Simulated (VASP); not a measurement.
# ScPt (Pm-3m) in VASP: a series of runs

Runs on ScPt. Level: r2SCAN. Tasks: single point.

Everything below comes from runs of VASP 6.6.1. Logs are shortened: lines on timing, memory, paths and dates and some standing lists are left out, and cuts for length are marked.

## (1) The cell of the first run

The structure is cubic, space group Pm-3m (No. 221). Conventional cell: a = 3.265 Å, b = 3.265 Å, c = 3.265 Å, α = 90.00°, β = 90.00°, γ = 90.00°. Within 3.7 Å of Sc (site symmetry m-3m) lie 8 Pt at 2.83 Å and 6 Sc at 3.26 Å. Pt (site symmetry m-3m) has 8 Sc at 2.83 Å and 6 Pt at 3.26 Å within 3.7 Å.

## (2) Single point, r2SCAN

The input, POSCAR:

```
ScPt
1.0
    3.2649615400      0.0000000000      0.0000000000
    0.0000000000      3.2649615400      0.0000000000
    0.0000000000      0.0000000000      3.2649615400
Sc Pt
1 1
Direct
    0.5000000000      0.5000000000      0.5000000000
    0.0000000000      0.0000000000      0.0000000000
```

The input, INCAR.step1:

```
PREC = Accurate
ENCUT = 520
ISMEAR = -1
SIGMA = 0.1
LREAL = F
LASPH = T
NELM = 100
NBANDS = 18
GGA = PE
ALGO = Normal
EDIFF = 1E-4
LWAVE = T
LCHARG = F
```

The input, INCAR.step2:

```
PREC = Accurate
ENCUT = 520
EDIFF = 1E-7
ISMEAR = -1
SIGMA = 0.1
LREAL = F
LASPH = T
NELM = 100
ALGO = Normal
ISIF = 2
LWAVE = F
LCHARG = T
METAGGA = R2SCAN
LMIXTAU = T
LELF = T
LVHAR = T
NBANDS = 18
ISTART = 1
```

The input, KPOINTS:

```
regular mesh
0
Gamma
  10 10 10
```

Potentials or basis: VASP PAW PBE potentials, release 64 (Sc_sv, Pt).

Launch:

```bash
$ cat potpaw_PBE.64/Sc_sv/POTCAR potpaw_PBE.64/Pt/POTCAR > POTCAR
$ cp INCAR.step1 INCAR
$ mpirun -np 1 vasp_std > vasp.out
$ cp INCAR.step2 INCAR
$ mpirun -np 1 vasp_std > vasp.out
```

OUTCAR:

```text
PREC = Accurate
   ENCUT = 520
   EDIFF = 1E-7
   ISMEAR = -1
   LREAL = F
   LASPH = T
   NELM = 100
   ISIF = 2
   METAGGA = R2SCAN
   ISTART = 1

 ion  position               nearest neighbor table
   1  0.500  0.500  0.500-   2 2.83   2 2.83   2 2.83   2 2.83   2 2.83   2 2.83   2 2.83   2 2.83

   2  0.000  0.000  0.000-   1 2.83   1 2.83   1 2.83   1 2.83   1 2.83   1 2.83   1 2.83   1 2.83

  LATTYP: Found a simple cubic cell.
 ALAT       =     3.2649615400

  Lattice vectors:

 A1 = (   3.2649615400,   0.0000000000,   0.0000000000)
 A2 = (   0.0000000000,   3.2649615400,   0.0000000000)
 A3 = (   0.0000000000,   0.0000000000,   3.2649615400)

Analysis of symmetry for initial positions (statically):
=====================================================================
 Subroutine PRICEL returns:
 Original cell was already a primitive cell.

 Routine SETGRP: Setting up the symmetry group for a
 simple cubic supercell.

 Subroutine GETGRP returns: Found 48 space group operations
 (whereof 48 operations were pure point group operations)
 out of a pool of 48 trial point group operations.

The static configuration has the point symmetry O_h .

Analysis of symmetry for dynamics (positions and initial velocities):
=====================================================================
 Subroutine PRICEL returns:
 Original cell was already a primitive cell.

 Routine SETGRP: Setting up the symmetry group for a
 simple cubic supercell.

 Subroutine GETGRP returns: Found 48 space group operations
 (whereof 48 operations were pure point group operations)
 out of a pool of 48 trial point group operations.

The dynamic configuration has the point symmetry O_h .

 Subroutine INISYM returns: Found 48 space group operations
 (whereof 48 operations are pure point group operations),
 and found     1 'primitive' translations

----------------------------------------------------------------------------------------

                                     Primitive cell

  volume of cell :      34.8044

  direct lattice vectors                    reciprocal lattice vectors
     3.264961540  0.000000000  0.000000000     0.306282321  0.000000000  0.000000000
     0.000000000  3.264961540  0.000000000     0.000000000  0.306282321  0.000000000
     0.000000000  0.000000000  3.264961540     0.000000000  0.000000000  0.306282321

[... 78 lines left out ...]
   LNONCOLLINEAR =      F non collinear calculations
   LSORBIT =      F    spin-orbit coupling
   LASPH  =      T    aspherical Exc in radial PAW
   ENCUT  =  520.0 eV  38.22 Ry    6.18 a.u.   6.07  6.07  6.07*2*pi/ulx,y,z
   NELM   =    100;   NELMIN=  2; NELMDL=  0     # of ELM steps
   EDIFF  = 0.1E-06   stopping-criterion for ELM
   LREAL  =      F    real-space projection
   EDIFFG = 0.1E-05   stopping-criterion for IOM
   NSW    =      0    number of steps for IOM
   IBRION =     -1    ionic relax: 0-MD 1-quasi-New 2-CG
   NFREE  =      0    steps in history (QN), initial steepest desc. (CG)
   ISIF   =      2    stress and relaxation
   ISYM   =      2    0-nonsym 1-usesym 2-fastsym
   POTIM  = 0.5000    time-step for ionic-motion
   TEBEG  =    0.0;   TEEND  =   0.0 temperature during run
   PSTRESS=    0.0 pullay stress
   NELECT =      21.0000    total number of electrons
   NUPDOWN=      -1.0000    fix difference up-down
   EMIN   =  10.00;   EMAX   =-10.00  energy-range for DOS
   EFERMI =   0.00;   METHOD = LEGACY
   ISMEAR =    -1;   SIGMA  =   0.10  broadening in eV -4-tet -1-fermi 0-gaus
   EFERMI_NEDOS =   21; number of points for ismear=-14 and -15
   IALGO  =     38    algorithm
   IMIX   =      4    mixing-type and parameters
     AMIX     =   0.40;   BMIX     =  1.00
     AMIX_MAG =   1.60;   BMIX_MAG =  1.00
  volume/ion in A,a.u.               =      17.40       117.44
  Fermi-wavevector in a.u.,A,eV,Ry     =   1.383364  2.614179 26.037421  1.913696
  Thomas-Fermi vector in A             =   2.507969
   LORBIT       =      0    0 simple, 1 ext, 2 COOP (PROOUT), +10 PAW based schemes
   METAGGA = R2SCAN    functional components
   LHFCALC =     F    Hartree Fock is set to
   AEXX    =    0.0000 exact exchange contribution
   IVDW    =     0    specifies the selected vdW correction
   LEPSILON=     F    determine dielectric tensor
   LRPA    =     F    only Hartree local field effects (RPA)
 non-spin polarized calculation
  energy-cutoff  :      520.00
  volume of cell :       34.80
 maximum number of plane-waves:       968
   NGX = 13   NGY = 13   NGZ = 13

 number of electron      20.9999993 magnetization

 Free energy of the ion-electron system (eV)
  ---------------------------------------------------
  ext. energy  EPLUGINS =         0.00000000
  ---------------------------------------------------
  free energy    TOTEN  =       -65.49718920 eV

  energy without entropy =      -65.44927097  energy(sigma->0) =      -65.47323009

 E-fermi :   8.1300     XC(G=0): -12.9411

 val. band max:        8.1276151854   @ k =   0.5000   0.4000   0.3000
 cond. band min:       8.1826548083   @ k =   0.5000   0.0000   0.0000
 fundamental gap:      0.0550396229
 Fermi energy:         8.1300427308

 k-point     1 :       0.0000    0.0000    0.0000
  band No.  band energies     occupation
      1     -43.9043      2.00000
      2     -21.4626      2.00000
      3     -21.4626      2.00000
      4     -21.4626      2.00000
      5      -0.4848      2.00000
      6       2.5606      2.00000
[... 481 lines left out ...]
      5       1.3184      2.00000
      6       3.2273      2.00000
[... 10 lines left out ...]
     17      18.1808      0.00000
     18      18.9015      0.00000

 [... further k-points ...]

------------------------ aborting loop because EDIFF is reached ----------------------------------------

  FORCE on cell =-STRESS in cart. coord.  units (eV):
  Direction    XX          YY          ZZ          XY          YZ          ZX
  --------------------------------------------------------------------------------------
  -------------------------------------------------------------------------------------
  Total        0.8026686      0.8026686      0.8026686      0.0000000      0.0000000     -0.0000000
  in kB       36.9498481     36.9498481     36.9498481      0.0000000      0.0000000     -0.0000000
  external PRESSURE =      36.9498481 kB  Pullay stress =       0.0000000 kB

 VOLUME and BASIS-vectors are now :
 -----------------------------------------------------------------------------
  energy-cutoff  :      520.00
  volume of cell :       34.80
      direct lattice vectors                 reciprocal lattice vectors
     3.264961540  0.000000000  0.000000000     0.306282321  0.000000000  0.000000000
     0.000000000  3.264961540  0.000000000     0.000000000  0.306282321  0.000000000
     0.000000000  0.000000000  3.264961540     0.000000000  0.000000000  0.306282321

 POSITION                                       TOTAL-FORCE (eV/Angst)
 -----------------------------------------------------------------------------------
      1.63248      1.63248      1.63248         0.000000      0.000000      0.000000
      0.00000      0.00000      0.00000         0.000000      0.000000      0.000000
 -----------------------------------------------------------------------------------
    total drift:                                0.000000      0.000000     -0.000000

  FREE ENERGIE OF THE ION-ELECTRON SYSTEM (eV)
  ---------------------------------------------------
  free  energy   TOTEN  =       -65.4971892029 eV

  energy  without entropy=      -65.4492709740  energy(sigma->0) =      -65.47323009
```

OSZICAR.step1:

```text
N       E                     dE             d eps       ncg     rms          rms(c)
DAV:   1     0.199374207562E+03    0.19937E+03   -0.10495E+04  2048   0.120E+03
DAV:   2    -0.642017885396E+01   -0.20579E+03   -0.19924E+03  2040   0.370E+02
DAV:   3    -0.157844117353E+02   -0.93642E+01   -0.88366E+01  2554   0.858E+01
DAV:   4    -0.160417975220E+02   -0.25739E+00   -0.25478E+00  2856   0.141E+01
DAV:   5    -0.160452314467E+02   -0.34339E-02   -0.34337E-02  2626   0.141E+00    0.971E+00
DAV:   6    -0.149630894645E+02    0.10821E+01   -0.16573E+00  2714   0.179E+01    0.409E+00
DAV:   7    -0.147887417803E+02    0.17435E+00   -0.70392E-01  2568   0.658E+00    0.120E+00
DAV:   8    -0.147650514852E+02    0.23690E-01   -0.91751E-02  3042   0.301E+00    0.607E-01
DAV:   9    -0.147616528011E+02    0.33987E-02   -0.24326E-02  2590   0.229E+00    0.286E-01
DAV:  10    -0.147605731124E+02    0.10797E-02   -0.68446E-03  2666   0.110E+00    0.691E-02
DAV:  11    -0.147604752075E+02    0.97905E-04   -0.40525E-04  2350   0.261E-01
   1 F= -.14760475E+02 E0= -.14734150E+02  d E =-.526504E-01
```

Wall time 40 s (1 thread of Intel Xeon 6975P-C (Granite Rapids), shared host); peak memory 0.17 GiB.

Results:

- Free energy: -65.4972 eV
- Pressure: 3.7 GPa
- Band gap on the k mesh: zero (an odd number of electrons rules out a gap without spin polarisation)

Caveat: the cell stands under pressure; the PAW data sets were made with another functional, which shifts forces and pressure a little; spin-orbit coupling is left out, which moves the levels of the heavy elements.

## (3) Single point, r2SCAN

This run uses another cell than the first one, of 17.76 Å³/atom.

The input, POSCAR:

```
ScPt
1.0
    3.2870227605      0.0000000000      0.0000000000
    0.0000000000      3.2870227605      0.0000000000
    0.0000000000      0.0000000000      3.2870227605
Sc Pt
1 1
Direct
    0.5000000000      0.5000000000      0.5000000000
    0.0000000000      0.0000000000      0.0000000000
```

INCAR.step1 is that of step 2.

INCAR.step2 is that of step 2.

The input, KPOINTS:

```
Automatic mesh
0
Gamma
  10 10 10
```

Potentials or basis: VASP PAW PBE potentials, release 64 (Sc_sv, Pt).

Launch:

```bash
$ cat potpaw_PBE.64/Sc_sv/POTCAR potpaw_PBE.64/Pt/POTCAR > POTCAR
$ cp INCAR.step1 INCAR
$ mpirun -np 1 vasp_std > vasp.out
$ cp INCAR.step2 INCAR
$ mpirun -np 1 vasp_std > vasp.out
```

Run time: 42 s. Hardware: 1 thread of Intel Xeon 6975P-C (Granite Rapids), shared host; peak memory 0.17 GiB.

It converged, with:

| Quantity | Value |
| --- | --- |
| Free energy | -65.5067 eV |
| Pressure | 0.5 GPa |
| Band gap on the k mesh | zero (an odd number of electrons rules out a gap without spin polarisation) |

Levels at points of the mesh, in eV from the Fermi level:
```
           k point  band 6  band 7  band 8  band 9  band 10  band 11  band 12  band 13  band 14  band 15
(0.00, 0.00, 0.00)   -5.41   -5.41   -2.99   -2.99    -2.99     1.65     1.65     3.57     3.57     3.57
(0.50, 0.00, 0.00)   -4.58   -3.43   -3.43   -3.42    -2.60    -1.01     0.10     1.28     1.28     2.84
(0.50, 0.50, 0.00)   -5.50   -4.06   -4.06   -1.69    -0.86     0.18     0.18     2.14     3.61     3.61
(0.50, 0.50, 0.50)   -4.56   -4.56   -1.63   -1.63    -1.46    -1.46    -1.46     3.08     3.85     3.85
```

Caveat: the PAW data sets were made with another functional, which shifts forces and pressure a little; spin-orbit coupling is left out, which moves the levels of the heavy elements.

## (4) Single point, r2SCAN

This run uses another cell than the first one, of 17.76 Å³/atom.

The input, POSCAR:

```
ScPt
1.0
    3.2870227600      0.0000000000      0.0000000000
    0.0000000000      3.2870227600      0.0000000000
    0.0000000000      0.0000000000      3.2870227600
Sc Pt
1 1
Direct
    0.5000000000      0.5000000000      0.5000000000
    0.0000000000      0.0000000000      0.0000000000
```

The input, INCAR.step1:

```
SYSTEM = ScPt
PREC     = Accurate       ! precision mode
ENCUT    = 520            ! plane-wave cutoff, eV
ISMEAR   = -1             ! smearing method
SIGMA    = 0.1            ! smearing width, eV
LREAL    = .FALSE.        ! projectors in reciprocal space
LASPH    = .TRUE.         ! aspherical terms in the spheres
NELM     = 80             ! most SCF steps
NBANDS   = 18             ! bands
GGA      = PE             ! functional
ALGO     = Normal         ! electronic algorithm
EDIFF    = 1E-4           ! SCF threshold, eV
LWAVE    = .TRUE.         ! write WAVECAR
LCHARG   = .FALSE.        ! write CHGCAR
```

The input, INCAR.step2:

```
SYSTEM = ScPt
PREC     = Accurate       ! precision mode
ENCUT    = 520            ! plane-wave cutoff, eV
EDIFF    = 1E-7           ! SCF threshold, eV
ISMEAR   = -1             ! smearing method
SIGMA    = 0.1            ! smearing width, eV
LREAL    = .FALSE.        ! projectors in reciprocal space
LASPH    = .TRUE.         ! aspherical terms in the spheres
NELM     = 80             ! most SCF steps
ALGO     = Normal         ! electronic algorithm
ISIF     = 2              ! what is computed and relaxed
LWAVE    = .FALSE.        ! write WAVECAR
LCHARG   = .FALSE.        ! write CHGCAR
METAGGA  = R2SCAN         ! meta-GGA
LMIXTAU  = .TRUE.       
NBANDS   = 18             ! bands
ISTART   = 1
```

The input, KPOINTS:

```
regular mesh
0
G
  10 10 10
  0 0 0
```

Launch:

```bash
$ cat potpaw_PBE.64/Sc_sv/POTCAR potpaw_PBE.64/Pt/POTCAR > POTCAR
$ cp INCAR.step1 INCAR
$ mpirun -np 1 vasp_std > vasp.out
$ cp INCAR.step2 INCAR
$ mpirun -np 1 vasp_std > vasp.out
```

Wall time 44 s (1 thread of Intel Xeon 6975P-C (Granite Rapids), shared host); peak memory 0.17 GiB.

Results (log left out):

```
Free energy            : -65.5067 eV
Pressure               : 0.5 GPa
Band gap on the k mesh : zero (an odd number of electrons rules out a gap without spin polarisation)
```

Levels at points of the mesh, in eV from the Fermi level:
```tsv
k point	band 8	band 9	band 10	band 11	band 12	band 13
(0.00, 0.00, 0.00)	-2.99	-2.99	-2.99	1.65	1.65	3.57
(0.50, 0.00, 0.00)	-3.43	-3.42	-2.60	-1.01	0.10	1.28
(0.50, 0.50, 0.00)	-4.06	-1.69	-0.86	0.18	0.18	2.14
(0.50, 0.50, 0.50)	-1.63	-1.63	-1.46	-1.46	-1.46	3.08
```

Caveat: the PAW data sets were made with another functional, which shifts forces and pressure a little; spin-orbit coupling is left out, which moves the levels of the heavy elements.

## (5) Single point, r2SCAN

This run uses another cell than the first one, of 18.11 Å³/atom.

The input, POSCAR:

```
ScPt
1.0
    3.3087917600      0.0000000000      0.0000000000
    0.0000000000      3.3087917600      0.0000000000
    0.0000000000      0.0000000000      3.3087917600
Sc Pt
1 1
Direct
    0.5000000000      0.5000000000      0.5000000000
    0.0000000000      0.0000000000      0.0000000000
```

The input, INCAR.step1:

```
SYSTEM = ScPt
PREC = Accurate
ENCUT = 520
ISMEAR = -1
SIGMA = 0.1
LREAL = .False.
LASPH = .True.
NELM = 80
NBANDS = 18
GGA = PE
ALGO = Normal
EDIFF = 1E-4
LWAVE = .True.
LCHARG = .False.
```

The input, INCAR.step2:

```
SYSTEM = ScPt
PREC = Accurate
ENCUT = 520
EDIFF = 1E-6
ISMEAR = -1
SIGMA = 0.1
LREAL = .False.
LASPH = .True.
NELM = 80
ALGO = Normal
ISIF = 2
LWAVE = .False.
LCHARG = .False.
METAGGA = R2SCAN
LMIXTAU = .True.
NBANDS = 18
ISTART = 1
```

The input, KPOINTS:

```
Automatic mesh
0
Gamma
  10 10 10
  0 0 0
```

Potentials or basis: VASP PAW PBE potentials, release 64 (Sc_sv, Pt).

Launch:

```bash
$ cat potpaw_PBE.64/Sc_sv/POTCAR potpaw_PBE.64/Pt/POTCAR > POTCAR
$ cp INCAR.step1 INCAR
$ mpirun -np 1 vasp_std > vasp.out
$ cp INCAR.step2 INCAR
$ mpirun -np 1 vasp_std > vasp.out
```

OUTCAR:

```text
SYSTEM = ScPt
   PREC = Accurate
   ENCUT = 520
   EDIFF = 1E-6
   ISMEAR = -1
   LREAL = .False.
   LASPH = .True.
   NELM = 80
   ISIF = 2
   METAGGA = R2SCAN
   ISTART = 1

 ion  position               nearest neighbor table
   1  0.500  0.500  0.500-   2 2.87   2 2.87   2 2.87   2 2.87   2 2.87   2 2.87   2 2.87   2 2.87

   2  0.000  0.000  0.000-   1 2.87   1 2.87   1 2.87   1 2.87   1 2.87   1 2.87   1 2.87   1 2.87

  LATTYP: Found a simple cubic cell.
 ALAT       =     3.3087917600

  Lattice vectors:

 A1 = (   3.3087917600,   0.0000000000,   0.0000000000)
 A2 = (   0.0000000000,   3.3087917600,   0.0000000000)
 A3 = (   0.0000000000,   0.0000000000,   3.3087917600)

Analysis of symmetry for initial positions (statically):
=====================================================================
 Subroutine PRICEL returns:
 Original cell was already a primitive cell.

 Routine SETGRP: Setting up the symmetry group for a
 simple cubic supercell.

[... 162 lines left out ...]
  free energy    TOTEN  =       -65.50283355 eV

  energy without entropy =      -65.45533444  energy(sigma->0) =      -65.47908399

 E-fermi :   7.6402     XC(G=0): -12.7098

 val. band max:        7.5823965877   @ k =   0.5000   0.5000   0.1000
 cond. band min:       7.6562480026   @ k =   0.5000   0.4000   0.3000
 fundamental gap:      0.0738514148
 Fermi energy:         7.6401869592

 k-point     1 :       0.0000    0.0000    0.0000
  band No.  band energies     occupation
      1     -44.4912      2.00000
      2     -22.0480      2.00000
      3     -22.0480      2.00000
      4     -22.0480      2.00000
      5      -0.7257      2.00000
      6       2.3727      2.00000
[... 481 lines left out ...]
      5       1.0213      2.00000
      6       3.0019      2.00000
[... 10 lines left out ...]
     17      17.3247      0.00000
     18      18.0298      0.00000

 [... further k-points ...]

------------------------ aborting loop because EDIFF is reached ----------------------------------------

  FORCE on cell =-STRESS in cart. coord.  units (eV):
  Direction    XX          YY          ZZ          XY          YZ          ZX
  --------------------------------------------------------------------------------------
  -------------------------------------------------------------------------------------
  Total       -0.5396583     -0.5396583     -0.5396583      0.0000000     -0.0000000     -0.0000000
  in kB      -23.8682800    -23.8682800    -23.8682800      0.0000000     -0.0000000     -0.0000000
  external PRESSURE =     -23.8682800 kB  Pullay stress =       0.0000000 kB

 VOLUME and BASIS-vectors are now :
 -----------------------------------------------------------------------------
  energy-cutoff  :      520.00
  volume of cell :       36.22
      direct lattice vectors                 reciprocal lattice vectors
     3.308791760  0.000000000  0.000000000     0.302225124  0.000000000  0.000000000
     0.000000000  3.308791760  0.000000000     0.000000000  0.302225124  0.000000000
     0.000000000  0.000000000  3.308791760     0.000000000  0.000000000  0.302225124

 POSITION                                       TOTAL-FORCE (eV/Angst)
 -----------------------------------------------------------------------------------
      1.65440      1.65440      1.65440         0.000000      0.000000      0.000000
      0.00000      0.00000      0.00000         0.000000      0.000000      0.000000
 -----------------------------------------------------------------------------------
    total drift:                                0.000000      0.000000      0.000000

  FREE ENERGIE OF THE ION-ELECTRON SYSTEM (eV)
  ---------------------------------------------------
  free  energy   TOTEN  =       -65.5028335540 eV

  energy  without entropy=      -65.4553344353  energy(sigma->0) =      -65.47908399
```

It took 70 s on 1 thread of Intel Xeon 6975P-C (Granite Rapids), shared host; peak memory 0.18 GiB.

Results:

| Quantity | Value |
| --- | --- |
| Free energy | -65.5028 eV |
| Pressure | -2.4 GPa |
| Band gap on the k mesh | zero (an odd number of electrons rules out a gap without spin polarisation) |

Caveat: the PAW data sets were made with another functional, which shifts forces and pressure a little; spin-orbit coupling is left out, which moves the levels of the heavy elements.

## (6) Overview

```csv
cell,gap on the mesh (eV),pressure (GPa)
"a = 3.265 Å, 2 atoms",none,3.7
"a = 3.287 Å, 2 atoms",none,0.5
"a = 3.309 Å, 2 atoms",none,-2.4
```

Alike in all rows: task single point; level r2SCAN; potentials or basis VASP PAW PBE potentials, release 64 (Sc_sv, Pt); no spin polarisation; k mesh 10 × 10 × 10; cutoff (eV) 520; smearing fermi-dirac 0.1 eV.

Caveats: the PAW data sets were made with another functional, which shifts forces and pressure a little; spin-orbit coupling is left out, which moves the levels of the heavy elements; the cell stands under pressure (at least some runs).

Absolute energies hang on the potentials; compare differences alone.

The gap in the log of VASP goes by the Fermi energy; the results here count the filled bands.